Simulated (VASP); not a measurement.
# GaIr in VASP: a series of runs

Runs on GaIr. Level: r2SCAN. Tasks: single point.

Everything below comes from runs of VASP 6.6.1. Logs are shortened: lines on timing, memory, paths and dates and some standing lists are left out, and cuts for length are marked.

## 1. The cell of the first run

The structure is cubic, space group Pm-3m (No. 221). Conventional cell: a = 2.854 Å, b = 2.854 Å, c = 2.854 Å, α = 90.00°, β = 90.00°, γ = 90.00°. Ga (site symmetry m-3m) has 8 Ir at 2.47 Å and 6 Ga at 2.85 Å within 3.3 Å. Ir (site symmetry m-3m) has 8 Ga at 2.47 Å and 6 Ir at 2.85 Å within 3.3 Å.

## 2. Single point, r2SCAN (strain -0.050 along x and y, -0.050 along z)

POSCAR reads:

```
GaIr
1.0
    2.8538000000      0.0000000000      0.0000000000
    0.0000000000      2.8538000000      0.0000000000
    0.0000000000      0.0000000000      2.8538000000
Ga Ir
1 1
Direct
    0.0000000000      0.0000000000      0.0000000000
    0.5000000000      0.5000000000      0.5000000000
```

INCAR.step1 reads:

```
PREC = Accurate
ENCUT = 520
ISMEAR = 0
SIGMA = 0.15
LREAL = False
LASPH = True
NELM = 80
NBANDS = 18
GGA = PE
ALGO = Normal
EDIFF = 1E-4
LWAVE = True
LCHARG = False
```

INCAR.step2 reads:

```
PREC = Accurate
ENCUT = 520
EDIFF = 1E-7
ISMEAR = 0
SIGMA = 0.15
LREAL = False
LASPH = True
NELM = 80
ALGO = Normal
ISIF = 2
LWAVE = False
LCHARG = True
METAGGA = R2SCAN
LMIXTAU = True
LELF = True
LVHAR = True
NBANDS = 18
ISTART = 1
```

KPOINTS reads:

```
Automatic mesh
0
Gamma
  16 16 16
```

Potentials or basis: VASP PAW PBE potentials, release 64 (Ga_d, Ir).

Command:

```
cat potpaw_PBE.64/Ga_d/POTCAR potpaw_PBE.64/Ir/POTCAR > POTCAR
cp INCAR.step1 INCAR
mpirun -np 1 vasp_std > vasp.out
cp INCAR.step2 INCAR
mpirun -np 1 vasp_std > vasp.out
```

OUTCAR:

```text
PREC = Accurate
   ENCUT = 520
   EDIFF = 1E-7
   ISMEAR = 0
   LREAL = False
   LASPH = True
   NELM = 80
   ISIF = 2
   METAGGA = R2SCAN
   ISTART = 1

 ion  position               nearest neighbor table
   1  0.000  0.000  0.000-   2 2.47   2 2.47   2 2.47   2 2.47   2 2.47   2 2.47   2 2.47   2 2.47

   2  0.500  0.500  0.500-   1 2.47   1 2.47   1 2.47   1 2.47   1 2.47   1 2.47   1 2.47   1 2.47

  LATTYP: Found a simple cubic cell.
 ALAT       =     2.8538000000

  Lattice vectors:

 A1 = (   2.8538000000,   0.0000000000,   0.0000000000)
 A2 = (   0.0000000000,   2.8538000000,   0.0000000000)
 A3 = (   0.0000000000,   0.0000000000,   2.8538000000)

Analysis of symmetry for initial positions (statically):
=====================================================================
 Subroutine PRICEL returns:
 Original cell was already a primitive cell.

 Routine SETGRP: Setting up the symmetry group for a
 simple cubic supercell.

 Subroutine GETGRP returns: Found 48 space group operations
 (whereof 48 operations were pure point group operations)
 out of a pool of 48 trial point group operations.

The static configuration has the point symmetry O_h .

Analysis of symmetry for dynamics (positions and initial velocities):
=====================================================================
 Subroutine PRICEL returns:
 Original cell was already a primitive cell.

 Routine SETGRP: Setting up the symmetry group for a
 simple cubic supercell.

 Subroutine GETGRP returns: Found 48 space group operations
 (whereof 48 operations were pure point group operations)
 out of a pool of 48 trial point group operations.

The dynamic configuration has the point symmetry O_h .

 Subroutine INISYM returns: Found 48 space group operations
 (whereof 48 operations are pure point group operations),
 and found     1 'primitive' translations

----------------------------------------------------------------------------------------

                                     Primitive cell

  volume of cell :      23.2418

  direct lattice vectors                    reciprocal lattice vectors
     2.853800000  0.000000000  0.000000000     0.350409980  0.000000000  0.000000000
     0.000000000  2.853800000  0.000000000     0.000000000  0.350409980  0.000000000
     0.000000000  0.000000000  2.853800000     0.000000000  0.000000000  0.350409980

  length of vectors
     2.853800000  2.853800000  2.853800000     0.350409980  0.350409980  0.350409980

  position of ions in fractional coordinates (direct lattice)
[... 79 lines left out ...]
   EDIFF  = 0.1E-06   stopping-criterion for ELM
   LREAL  =      F    real-space projection
   EDIFFG = 0.1E-05   stopping-criterion for IOM
   NSW    =      0    number of steps for IOM
   IBRION =     -1    ionic relax: 0-MD 1-quasi-New 2-CG
   NFREE  =      0    steps in history (QN), initial steepest desc. (CG)
   ISIF   =      2    stress and relaxation
   ISYM   =      2    0-nonsym 1-usesym 2-fastsym
   POTIM  = 0.5000    time-step for ionic-motion
   TEBEG  =    0.0;   TEEND  =   0.0 temperature during run
   PSTRESS=    0.0 pullay stress
   NELECT =      22.0000    total number of electrons
   NUPDOWN=      -1.0000    fix difference up-down
   EMIN   =  10.00;   EMAX   =-10.00  energy-range for DOS
   EFERMI =   0.00;   METHOD = LEGACY
   ISMEAR =     0;   SIGMA  =   0.15  broadening in eV -4-tet -1-fermi 0-gaus
   EFERMI_NEDOS =   21; number of points for ismear=-14 and -15
   IALGO  =     38    algorithm
   IMIX   =      4    mixing-type and parameters
     AMIX     =   0.40;   BMIX     =  1.00
     AMIX_MAG =   1.60;   BMIX_MAG =  1.00
  volume/ion in A,a.u.               =      11.62        78.42
  Fermi-wavevector in a.u.,A,eV,Ry     =   1.607406  3.037556 35.154098  2.583753
  Thomas-Fermi vector in A             =   2.703440
   LORBIT       =      0    0 simple, 1 ext, 2 COOP (PROOUT), +10 PAW based schemes
   METAGGA = R2SCAN    functional components
   LHFCALC =     F    Hartree Fock is set to
   AEXX    =    0.0000 exact exchange contribution
   IVDW    =     0    specifies the selected vdW correction
   LEPSILON=     F    determine dielectric tensor
   LRPA    =     F    only Hartree local field effects (RPA)
 non-spin polarized calculation
 Gauss-broadening in eV      SIGMA  =   0.15
  energy-cutoff  :      520.00
  volume of cell :       23.24
 maximum number of plane-waves:       647
 NGX is ok and might be reduce to    24
   NGX = 11   NGY = 11   NGZ = 11

 number of electron      22.0000009 magnetization

 Free energy of the ion-electron system (eV)
  ---------------------------------------------------
  ext. energy  EPLUGINS =         0.00000000
  ---------------------------------------------------
  free energy    TOTEN  =       -63.89606374 eV

  energy without entropy =      -63.89044962  energy(sigma->0) =      -63.89325668

 E-fermi :  12.8790     XC(G=0): -16.0343

 val. band max:       12.8428807407   @ k =   0.5000   0.3750   0.0000
 cond. band min:      12.9092349409   @ k =   0.5000   0.3750   0.0625
 fundamental gap:      0.0663542002
 Fermi energy:        12.8790122367

 k-point     1 :       0.0000    0.0000    0.0000
  band No.  band energies     occupation
      1      -4.2741      2.00000
      2      -4.2741      2.00000
      3      -3.8185      2.00000
      4      -3.8185      2.00000
      5      -3.8185      2.00000
      6      -2.8333      2.00000
[... 481 lines left out ...]
      5      -3.7972      2.00000
      6       2.4200      2.00000
[... 10 lines left out ...]
     17      26.4802      0.00000
     18      28.5782      0.00000

 [... further k-points ...]

------------------------ aborting loop because EDIFF is reached ----------------------------------------

  FORCE on cell =-STRESS in cart. coord.  units (eV):
  Direction    XX          YY          ZZ          XY          YZ          ZX
  --------------------------------------------------------------------------------------
  -------------------------------------------------------------------------------------
  Total        9.9191747      9.9191747      9.9191747      0.0000000     -0.0000000      0.0000000
  in kB      683.7786262    683.7786262    683.7786262      0.0000000     -0.0000000      0.0000000
  external PRESSURE =     683.7786262 kB  Pullay stress =       0.0000000 kB

 VOLUME and BASIS-vectors are now :
 -----------------------------------------------------------------------------
  energy-cutoff  :      520.00
  volume of cell :       23.24
      direct lattice vectors                 reciprocal lattice vectors
     2.853800000  0.000000000  0.000000000     0.350409980  0.000000000  0.000000000
     0.000000000  2.853800000  0.000000000     0.000000000  0.350409980  0.000000000
     0.000000000  0.000000000  2.853800000     0.000000000  0.000000000  0.350409980

 POSITION                                       TOTAL-FORCE (eV/Angst)
 -----------------------------------------------------------------------------------
      0.00000      0.00000      0.00000         0.000000      0.000000      0.000000
      1.42690      1.42690      1.42690         0.000000      0.000000      0.000000
 -----------------------------------------------------------------------------------
    total drift:                                0.000000      0.000000     -0.000000

  FREE ENERGIE OF THE ION-ELECTRON SYSTEM (eV)
  ---------------------------------------------------
  free  energy   TOTEN  =       -63.8960637411 eV

  energy  without entropy=      -63.8904496225  energy(sigma->0) =      -63.89325668
```

OUTCAR.step1:

```text
PREC = Accurate
   ENCUT = 520
   ISMEAR = 0
   LREAL = False
   LASPH = True
[... 727 lines left out ...]
      0.00000      0.00000      0.00000         0.000000      0.000000      0.000000
      1.42690      1.42690      1.42690         0.000000      0.000000      0.000000
 -----------------------------------------------------------------------------------
    total drift:                                0.000000      0.000000     -0.000000

  FREE ENERGIE OF THE ION-ELECTRON SYSTEM (eV)
  ---------------------------------------------------
  free  energy   TOTEN  =       -11.4638812284 eV

  energy  without entropy=      -11.4578711804  energy(sigma->0) =      -11.46087620
```

OSZICAR.step1:

```text
N       E                     dE             d eps       ncg     rms          rms(c)
DAV:   1     0.127973458944E+03    0.12797E+03   -0.11217E+04  6830   0.222E+03
DAV:   2    -0.467818932629E+01   -0.13265E+03   -0.12702E+03  5980   0.365E+02
DAV:   3    -0.118052742885E+02   -0.71271E+01   -0.70654E+01  6712   0.807E+01
DAV:   4    -0.118992075496E+02   -0.93933E-01   -0.93869E-01  6978   0.902E+00
DAV:   5    -0.119012886648E+02   -0.20811E-02   -0.20809E-02  7472   0.125E+00    0.191E+01
DAV:   6    -0.115616518727E+02    0.33964E+00   -0.70793E-01  6704   0.834E+00    0.808E+00
DAV:   7    -0.114799248394E+02    0.81727E-01   -0.58648E-02  8342   0.697E+00    0.330E+00
DAV:   8    -0.114644572066E+02    0.15468E-01   -0.12393E-02  7392   0.109E+00    0.177E-01
DAV:   9    -0.114638786339E+02    0.57857E-03   -0.12679E-03  7982   0.762E-01    0.406E-02
DAV:  10    -0.114638812284E+02   -0.25945E-05   -0.48140E-05  4408   0.106E-01
   1 F= -.11463881E+02 E0= -.11460876E+02  d E =-.601005E-02
```

Wall time 2.1 min (1 thread of AMD EPYC 9R45 (Zen 5), shared host); peak memory 0.18 GiB.

Results:

| Item | Value |
| --- | --- |
| Free energy | -63.8961 eV |
| Pressure | 68.4 GPa |
| Band gap on the k mesh | zero (bands 11 and 12 overlap by 0.99 eV) |

Levels at points of the mesh, in eV from the Fermi level:
```
           k point  band 9  band 10  band 11  band 12  band 13  band 14
(0.00, 0.00, 0.00)   -2.12    -2.12    -2.12     4.03     4.03     4.03
(0.50, 0.00, 0.00)   -5.08    -5.08    -2.10     0.32     8.71    12.73
(0.50, 0.50, 0.00)   -4.73    -3.69    -3.69    -0.29     3.79     4.99
(0.50, 0.50, 0.50)   -1.37    -0.13    -0.13     3.58     3.58     3.58
```

Caveat: the cell differs from its parent crystal (strain -0.050 along x and y, -0.050 along z); the cell stands under pressure; the PAW data sets were made with another functional, which shifts forces and pressure a little; spin-orbit coupling is left out, which moves the levels of the heavy elements.

## 3. Single point, r2SCAN (strain +0.050 along x and y, +0.050 along z)

POSCAR reads:

```
GaIr
1.0
    3.1542000000      0.0000000000      0.0000000000
    0.0000000000      3.1542000000      0.0000000000
    0.0000000000      0.0000000000      3.1542000000
Ga Ir
1 1
Direct
    0.0000000000      0.0000000000      0.0000000000
    0.5000000000      0.5000000000      0.5000000000
```

Changes to INCAR.step1 since step 2:

```diff
@@ -6,3 +6,3 @@
 LASPH = True
-NELM = 80
+NELM = 100
 NBANDS = 18
```

INCAR.step2 reads:

```
PREC = Accurate
ENCUT = 520
EDIFF = 1E-7
ISMEAR = 0
SIGMA = 0.15
LREAL = False
LASPH = True
NELM = 100
ALGO = Normal
ISIF = 2
LWAVE = False
LCHARG = False
METAGGA = R2SCAN
LMIXTAU = True
NBANDS = 18
ISTART = 1
```

KPOINTS is that of step 2.

Potentials or basis: VASP PAW PBE potentials, release 64 (Ga_d, Ir).

Command:

```
cat potpaw_PBE.64/Ga_d/POTCAR potpaw_PBE.64/Ir/POTCAR > POTCAR
cp INCAR.step1 INCAR
mpirun -np 1 vasp_std > vasp.out
cp INCAR.step2 INCAR
mpirun -np 1 vasp_std > vasp.out
```

Run time: 2.5 min. Hardware: 1 thread of AMD EPYC 9R45 (Zen 5), shared host; peak memory 0.2 GiB.

It converged, with:

| Item | Value |
| --- | --- |
| Free energy | -64.4367 eV |
| Pressure | -21.9 GPa |
| Band gap on the k mesh | zero (bands 11 and 12 overlap by 0.78 eV) |

Levels at points of the mesh, in eV from the Fermi level:
```csv
k point,band 8,band 9,band 10,band 11,band 12,band 13,band 14,band 15
"(0.00, 0.00, 0.00)",-4.46,-1.40,-1.40,-1.40,3.92,3.92,3.92,8.23
"(0.50, 0.00, 0.00)",-4.10,-3.21,-3.21,-1.33,0.19,9.13,10.24,10.24
"(0.50, 0.50, 0.00)",-2.99,-2.99,-2.40,-2.40,-0.18,2.42,2.80,8.30
"(0.50, 0.50, 0.50)",-5.89,-1.69,-0.10,-0.10,3.43,3.43,3.43,5.63
```

Caveat: the cell differs from its parent crystal (strain +0.050 along x and y, +0.050 along z); the cell stands under tension; the PAW data sets were made with another functional, which shifts forces and pressure a little; spin-orbit coupling is left out, which moves the levels of the heavy elements.

## 4. Single point, r2SCAN (strain -0.050 along x and y, -0.025 along z)

POSCAR reads:

```
GaIr
1.0
    2.8538000000      0.0000000000      0.0000000000
    0.0000000000      2.8538000000      0.0000000000
    0.0000000000      0.0000000000      2.9289000000
Ga Ir
1 1
Direct
    0.0000000000      0.0000000000      0.0000000000
    0.5000000000      0.5000000000      0.5000000000
```

INCAR.step1 reads:

```
PREC = Accurate ; ENCUT = 520
ISMEAR = 0 ; SIGMA = 0.15
LREAL = F ; LASPH = T
NELM = 60 ; NBANDS = 18
GGA = PE ; ALGO = Normal
EDIFF = 1E-4 ; LWAVE = T
LCHARG = F
```

INCAR.step2 reads:

```
PREC = Accurate ; ENCUT = 520
EDIFF = 1E-6 ; ISMEAR = 0
SIGMA = 0.15 ; LREAL = F
LASPH = T ; NELM = 60
ALGO = Normal ; ISIF = 2
LWAVE = F ; LCHARG = T
METAGGA = R2SCAN ; LMIXTAU = T
LELF = T ; LVHAR = T
NBANDS = 18 ; ISTART = 1
```

KPOINTS is that of step 3.

Command:

```
cat potpaw_PBE.64/Ga_d/POTCAR potpaw_PBE.64/Ir/POTCAR > POTCAR
cp INCAR.step1 INCAR
mpirun -np 1 vasp_std > vasp.out
cp INCAR.step2 INCAR
mpirun -np 1 vasp_std > vasp.out
```

Wall time 4.7 min (1 thread of AMD EPYC 9R45 (Zen 5), shared host); peak memory 0.27 GiB.

Results (log left out):

```
Free energy            : -64.1281 eV
Pressure               : 54.9 GPa
Band gap on the k mesh : zero (bands 11 and 12 overlap by 1.07 eV)
```

Stress tensor (GPa, compression positive):
```
55.28  0.00  0.00
 0.00 55.28  0.00
 0.00  0.00 54.23
```

Levels at points of the mesh, in eV from the Fermi level:
| k point | band 7 | band 8 | band 9 | band 10 | band 11 | band 12 | band 13 | band 14 | band 15 | band 16 |
| --- | --- | --- | --- | --- | --- | --- | --- | --- | --- | --- |
| (0.00, 0.00, 0.00) | -6.68 | -6.62 | -2.00 | -2.00 | -1.83 | 3.50 | 4.43 | 4.43 | 12.06 | 13.91 |
| (0.50, 0.00, 0.00) | -9.46 | -6.26 | -5.06 | -4.67 | -1.96 | 0.62 | 8.78 | 12.14 | 12.75 | 12.77 |
| (0.50, 0.50, 0.00) | -5.99 | -4.37 | -4.37 | -3.63 | -3.63 | -0.01 | 4.08 | 4.91 | 9.03 | 13.20 |
| (0.00, 0.00, 0.50) | -9.80 | -6.41 | -4.63 | -4.63 | -1.82 | -0.02 | 8.95 | 12.75 | 12.88 | 12.88 |
| (0.50, 0.00, 0.50) | -6.25 | -4.63 | -4.43 | -3.45 | -3.30 | -0.27 | 3.61 | 4.84 | 9.75 | 13.58 |
| (0.50, 0.50, 0.50) | -8.59 | -8.59 | -1.29 | -0.17 | 0.11 | 3.60 | 3.68 | 3.68 | 8.09 | 8.38 |

Caveat: the cell differs from its parent crystal (strain -0.050 along x and y, -0.025 along z); the cell stands under pressure; the PAW data sets were made with another functional, which shifts forces and pressure a little; spin-orbit coupling is left out, which moves the levels of the heavy elements.

## 5. Single point, r2SCAN (strain -0.050 along x and y, +0.000 along z)

Changes to POSCAR since step 4:

```diff
@@ -4,3 +4,3 @@
     0.0000000000      2.8538000000      0.0000000000
-    0.0000000000      0.0000000000      2.9289000000
+    0.0000000000      0.0000000000      3.0040000000
 Ga Ir
```

INCAR.step1 reads:

```
SYSTEM = GaIr
PREC = Accurate ; ENCUT = 520
ISMEAR = 0 ; SIGMA = 0.15
LREAL = .FALSE. ; LASPH = .TRUE.
NELM = 80 ; NBANDS = 18
GGA = PE ; ALGO = Normal
EDIFF = 1E-4 ; LWAVE = .TRUE.
LCHARG = .FALSE.
```

INCAR.step2 reads:

```
SYSTEM = GaIr
PREC = Accurate ; ENCUT = 520
EDIFF = 1E-6 ; ISMEAR = 0
SIGMA = 0.15 ; LREAL = .FALSE.
LASPH = .TRUE. ; NELM = 80
ALGO = Normal ; ISIF = 2
LWAVE = .FALSE. ; LCHARG = .FALSE.
METAGGA = R2SCAN ; LMIXTAU = .TRUE.
NBANDS = 18 ; ISTART = 1
```

KPOINTS reads:

```
Automatic mesh
0
G
  16 16 16
  0 0 0
```

Potentials or basis: VASP PAW PBE potentials, release 64 (Ga_d, Ir).

Command:

```
cat potpaw_PBE.64/Ga_d/POTCAR potpaw_PBE.64/Ir/POTCAR > POTCAR
cp INCAR.step1 INCAR
mpirun -np 1 vasp_std > vasp.out
cp INCAR.step2 INCAR
mpirun -np 1 vasp_std > vasp.out
```

OUTCAR:

```text
SYSTEM = GaIr
   PREC = Accurate
   ENCUT = 520
   EDIFF = 1E-6
   ISMEAR = 0
   LREAL = .FALSE.
   LASPH = .TRUE.
   NELM = 80
   ISIF = 2
   METAGGA = R2SCAN
   ISTART = 1

 ion  position               nearest neighbor table
   1  0.000  0.000  0.000-   2 2.52   2 2.52   2 2.52   2 2.52   2 2.52   2 2.52   2 2.52   2 2.52

   2  0.500  0.500  0.500-   1 2.52   1 2.52   1 2.52   1 2.52   1 2.52   1 2.52   1 2.52   1 2.52

  LATTYP: Found a simple tetragonal cell.
 ALAT       =     2.8538000000
 C/A-ratio  =     1.0526315789

  Lattice vectors:
[... 694 lines left out ...]

  FORCE on cell =-STRESS in cart. coord.  units (eV):
  Direction    XX          YY          ZZ          XY          YZ          ZX
  --------------------------------------------------------------------------------------
  -------------------------------------------------------------------------------------
  Total        6.7045437      6.7045437      6.3865006      0.0000000     -0.0000000      0.0000000
  in kB      439.0690378    439.0690378    418.2409448      0.0000000     -0.0000000      0.0000000
  external PRESSURE =     432.1263401 kB  Pullay stress =       0.0000000 kB

 VOLUME and BASIS-vectors are now :
 -----------------------------------------------------------------------------
  energy-cutoff  :      520.00
  volume of cell :       24.47
      direct lattice vectors                 reciprocal lattice vectors
     2.853800000  0.000000000  0.000000000     0.350409980  0.000000000  0.000000000
     0.000000000  2.853800000  0.000000000     0.000000000  0.350409980  0.000000000
     0.000000000  0.000000000  3.004000000     0.000000000  0.000000000  0.332889481

 POSITION                                       TOTAL-FORCE (eV/Angst)
 -----------------------------------------------------------------------------------
      0.00000      0.00000      0.00000         0.000000      0.000000      0.000000
      1.42690      1.42690      1.50200         0.000000      0.000000      0.000000
 -----------------------------------------------------------------------------------
    total drift:                                0.000000      0.000000      0.000000

  FREE ENERGIE OF THE ION-ELECTRON SYSTEM (eV)
  ---------------------------------------------------
  free  energy   TOTEN  =       -64.3114802994 eV

  energy  without entropy=      -64.3040110450  energy(sigma->0) =      -64.30774567
```

Run time: 5 min. Hardware: 1 thread of AMD EPYC 9R45 (Zen 5), shared host; peak memory 0.27 GiB.

Results:

```yaml
Free_energy: -64.3115 eV
Pressure: 43.2 GPa
Band_gap_on_the_k_mesh: zero (bands 11 and 12 overlap by 1.28 eV)
```

Caveat: the cell differs from its parent crystal (strain -0.050 along x and y, +0.000 along z); the cell stands under pressure; the PAW data sets were made with another functional, which shifts forces and pressure a little; spin-orbit coupling is left out, which moves the levels of the heavy elements.

## 6. The runs side by side

| cell | gap on the mesh (eV) | pressure (GPa) |
| --- | --- | --- |
| a = 2.854 Å, 2 atoms | none | 68.4 |
| a = 3.154 Å, 2 atoms | none | -21.9 |
| a = 2.854, b = 2.854, c = 2.929 Å, 2 atoms | none | 54.9 |
| a = 2.854, b = 2.854, c = 3.004 Å, 2 atoms | none | 43.2 |

Alike in all rows: task single point; level r2SCAN; potentials or basis VASP PAW PBE potentials, release 64 (Ga_d, Ir); no spin polarisation; k mesh 16 × 16 × 16; cutoff (eV) 520; smearing gaussian 0.15 eV.

Caveats: the PAW data sets were made with another functional, which shifts forces and pressure a little; spin-orbit coupling is left out, which moves the levels of the heavy elements; the cell stands under pressure (at least some runs); the cell stands under tension (at least some runs).

Total energies depend on the potentials used, so only differences within one code and one set of settings carry meaning.

The gap in the log of VASP goes by the Fermi energy; the results here count the filled bands.